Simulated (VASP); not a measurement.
# Sc3InC (Pm-3m) in VASP: notebook, part 2 of 2

VASP 6.6.1.

### 4 Relaxation of cell and atoms, PBEsol+D3(BJ)

Contents of INCAR:

```
SYSTEM = Sc3InC
  PREC = Accurate
  ENCUT = 600
  EDIFF = 1E-7
  ISMEAR = 1
  SIGMA = 0.1
  LREAL = .FALSE.
  LASPH = .TRUE.
  NELM = 60
  ALGO = Normal
  ISIF = 3
  LWAVE = .FALSE.
  LCHARG = .FALSE.
  GGA = PS
  IVDW = 12
  IBRION = 2
  NSW = 80
  EDIFFG = -0.05
```

Contents of KPOINTS:

```
Automatic mesh
0
G
  6 6 6
  0 0 0
```

Contents of POSCAR:

```
Sc3InC
1.0
    4.5506200000      0.0000000000      0.0000000000
    0.0000000000      4.5506200000      0.0000000000
    0.0000000000      0.0000000000      4.5506200000
Sc In C
3 1 1
Direct
    0.5000000000      0.0000000000      0.5000000000
    0.0000000000      0.5000000000      0.5000000000
    0.5000000000      0.5000000000      0.0000000000
    0.0000000000      0.0000000000      0.0000000000
    0.5000000000      0.5000000000      0.5000000000
```

Potentials or basis: VASP PAW PBE potentials, release 64 (Sc_sv, In_d, C).

The run is started by

```bash
$ cat potpaw_PBE.64/Sc_sv/POTCAR potpaw_PBE.64/In_d/POTCAR potpaw_PBE.64/C/POTCAR > POTCAR
$ mpirun -np 1 vasp_std > vasp.out
```

OUTCAR:

```text
SYSTEM = Sc3InC
   PREC = Accurate
   ENCUT = 600
   EDIFF = 1E-7
   ISMEAR = 1
   LREAL = .FALSE.
   LASPH = .TRUE.
   NELM = 60
   ISIF = 3
   GGA = PS
   IVDW = 12
   IBRION = 2
   NSW = 80
   EDIFFG = -0.05
 IVDW          = 12

 ion  position               nearest neighbor table
   1  0.500  0.000  0.500-   5 2.28   5 2.28   4 3.22   2 3.22   3 3.22   4 3.22   2 3.22   3 3.22
                             3 3.22   3 3.22   2 3.22   4 3.22   4 3.22   2 3.22
   2  0.000  0.500  0.500-   5 2.28   5 2.28   4 3.22   1 3.22   3 3.22   4 3.22   1 3.22   4 3.22
                             4 3.22   1 3.22   3 3.22   3 3.22   3 3.22   1 3.22
   3  0.500  0.500  0.000-   5 2.28   5 2.28   4 3.22   1 3.22   1 3.22   2 3.22   2 3.22   1 3.22
                             4 3.22   1 3.22   2 3.22   4 3.22   2 3.22   4 3.22
   4  0.000  0.000  0.000-   1 3.22   2 3.22   3 3.22   1 3.22   2 3.22   2 3.22   3 3.22   2 3.22
                             1 3.22   3 3.22   1 3.22   3 3.22
   5  0.500  0.500  0.500-   1 2.28   2 2.28   3 2.28   3 2.28   1 2.28   2 2.28

  LATTYP: Found a simple cubic cell.
 ALAT       =     4.5506200000

  Lattice vectors:

 A1 = (   4.5506200000,   0.0000000000,   0.0000000000)
 A2 = (   0.0000000000,   4.5506200000,   0.0000000000)
 A3 = (   0.0000000000,   0.0000000000,   4.5506200000)

Analysis of symmetry for initial positions (statically):
=====================================================================
 Subroutine PRICEL returns:
 Original cell was already a primitive cell.

 Routine SETGRP: Setting up the symmetry group for a
[... 150 lines left out ...]
   LEPSILON=     F    determine dielectric tensor
   LRPA    =     F    only Hartree local field effects (RPA)
 conjugate gradient relaxation of ions
 non-spin polarized calculation
 Methfessel and Paxton  Order N= 1 SIGMA  =   0.10
  energy-cutoff  :      600.00
  volume of cell :       94.23
 maximum number of plane-waves:      3178
   NGX = 19   NGY = 19   NGZ = 19

--------------------------------------- Ionic step        1  -------------------------------------------

 number of electron      50.0000026 magnetization

 Free energy of the ion-electron system (eV)
  ---------------------------------------------------
  ext. energy  EPLUGINS =         0.00000000
  ---------------------------------------------------
  free energy    TOTEN  =       -36.03583367 eV

  energy without entropy =      -36.03484248  energy(sigma->0) =      -36.03550327

------------------------ aborting loop because EDIFF is reached ----------------------------------------

 Edisp (eV)   -1.88261

 E8    (eV) :    -1.3203
[... 77 lines left out ...]
--------------------------------------- Ionic step        3  -------------------------------------------

 number of electron      49.9999999 magnetization

 Free energy of the ion-electron system (eV)
  ---------------------------------------------------
  ext. energy  EPLUGINS =         0.00000000
  ---------------------------------------------------
  free energy    TOTEN  =       -36.02780099 eV

  energy without entropy =      -36.02669364  energy(sigma->0) =      -36.02743187

 E-fermi :   5.6149     XC(G=0): -11.0803

 val. band max:        5.5894949114   @ k =   0.1667   0.0000   0.0000
 cond. band min:       5.7178975184   @ k =   0.0000   0.0000   0.0000
 fundamental gap:      0.1284026070
 Fermi energy:         5.6149104810

 k-point     1 :       0.0000    0.0000    0.0000
  band No.  band energies     occupation
      1     -43.0150      2.00000
      2     -42.9138      2.00000
      3     -42.9138      2.00000
      4     -21.9370      2.00000
      5     -21.9370      2.00000
      6     -21.9370      2.00000
[... 685 lines left out ...]
  FREE ENERGIE OF THE ION-ELECTRON SYSTEM (eV)
  ---------------------------------------------------
  free  energy   TOTEN  =       -38.0343533174 eV

  energy  without entropy=      -38.0332459736  energy(sigma->0) =      -38.03398420

 reached required accuracy - stopping structural energy minimisation
```

OSZICAR:

```text
N       E                     dE             d eps       ncg     rms          rms(c)
DAV:   1     0.958789598899E+03    0.95879E+03   -0.24687E+04  1200   0.218E+03
[... 35 lines left out ...]
DAV:   5    -0.360284925685E+02    0.14782E-02   -0.85988E-03  1804   0.862E-01    0.307E-01
DAV:   6    -0.360278196993E+02    0.67287E-03   -0.36338E-03  1860   0.507E-01    0.623E-02
DAV:   7    -0.360278121945E+02    0.75049E-05   -0.22658E-04  1884   0.124E-01    0.302E-02
DAV:   8    -0.360278008309E+02    0.11364E-04   -0.61460E-05  1826   0.515E-02    0.123E-02
DAV:   9    -0.360278012163E+02   -0.38543E-06   -0.43519E-06  1566   0.197E-02    0.626E-03
DAV:  10    -0.360278009911E+02    0.22521E-06   -0.27402E-06  1388   0.838E-03    0.135E-03
DAV:  11    -0.360278009864E+02    0.46975E-08   -0.26391E-07  1236   0.465E-03
   3 F= -.38034353E+02 E0= -.38033984E+02  d E =-.115905E+00
```

Run time: 82 s. Hardware: 1 thread of Intel Xeon 6975P-C (Granite Rapids), shared host; peak memory 0.26 GiB.

What came out:

```
Free energy                           : -38.0344 eV
Relaxed volume                        : 17.71 Å³/atom
Relaxed cell                          : a = 4.457 Å, b = 4.457 Å, c = 4.457 Å, α = 90.00°, β = 90.00°, γ = 90.00°
Space group after relaxing (to 0.1 Å) : Pm-3m (No. 221)
Energy gained by relaxing             : 23.2 meV/atom
Ionic steps                           : 3
Pressure after relaxing               : 0.0 GPa
Band gap on the k mesh                : zero (bands 25 and 26 overlap by 0.13 eV)
Dispersion energy per atom            : -0.401 eV
```

The path:
| step | energy change (eV) | largest force (eV/Å) | pressure (GPa) | volume (Å³) |
| --- | --- | --- | --- | --- |
| 1 | 0.0000 | 0.0000 | -6.19 | 94.23 |
| 2 | -0.0510 | 0.0000 | 5.54 | 84.65 |
| 3 | -0.1159 | 0.0000 | -0.03 | 88.57 |

Final structure:
```
Sc In C
1.0
     4.45746    0.00000    0.00000
     0.00000    4.45746    0.00000
     0.00000    0.00000    4.45746
Sc In C
3 1 1
Cartesian
  2.2287 0.0000 2.2287
  0.0000 2.2287 2.2287
  2.2287 2.2287 0.0000
  0.0000 0.0000 0.0000
  2.2287 2.2287 2.2287
```

Caveat: the PAW data sets were made with another functional, which shifts forces and pressure a little; spin-orbit coupling is left out, which moves the levels of the heavy elements.

### 5 The runs side by side

| level | potentials or basis | gap on the mesh (eV) | pressure (GPa) | relaxed volume (Å³/atom) |
| --- | --- | --- | --- | --- |
| LDA | VASP PAW LDA potentials, release 64 (Sc_sv, In_d, C) | none | 0.0 | 17.77 |
| PBEsol | VASP PAW PBE potentials, release 64 (Sc_sv, In_d, C) | none | 0.0 | 18.31 |
| PBEsol+D3(BJ) | VASP PAW PBE potentials, release 64 (Sc_sv, In_d, C) | none | 0.0 | 17.71 |

Alike in all rows: task relaxation of cell and atoms; no spin polarisation; cell relaxed; k mesh 6 × 6 × 6; cutoff (eV) 600; smearing methfessel-paxton 0.1 eV.

Caveats: spin-orbit coupling is left out, which moves the levels of the heavy elements; the PAW data sets were made with another functional, which shifts forces and pressure a little (at least some runs).

Total energies depend on the potentials used, so only differences within one code and one set of settings carry meaning.

The gap in the log of VASP goes by the Fermi energy; the results here count the filled bands.